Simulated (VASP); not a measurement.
Given:

Space group Pm-3m (No. 221); a = b = c = 3.719 Å, α = β = γ = 90.00°

```json
[
 {"atom": "Cu", "site": "3c", "symmetry": "4/mm.m", "x": "0.0000", "y": "0.5000", "z": "0.5000"},
 {"atom": "Au", "site": "1a", "symmetry": "m-3m", "x": "0.0000", "y": "0.0000", "z": "0.0000"}
]
```

Method: PBEsol GGA, VASP's PBE PAW potentials (set 64) (plane waves; VASP 6.6.1). Run with 520 eV cut-off, 8×8×8 Γ-centred mesh, first-order Methfessel-Paxton smearing of 0.10 eV, potentials Cu Au.

Problem. Give the energy at these volumes per atom, relative to the lowest: 12.08, 12.46, 12.85, 13.23, 13.62 Å³.

Solution. 28.1, 6.9, 0.0, 5.2, 20.6 meV/atom. A third-order Birch-Murnaghan fit gives B0 = 166 GPa and B0′ = 4.9.

Measured: a 3.750 Å (computed value off by -0.8 %), as given by Niraj K. Nepal et al., Physical Review B (2019), arXiv:1905.09348. The calculation is for a static lattice, while the measured a holds thermal and zero-point effects, which are part of the difference.

The compound is Cu3Au in the L1_2 structure. It was relaxed first.
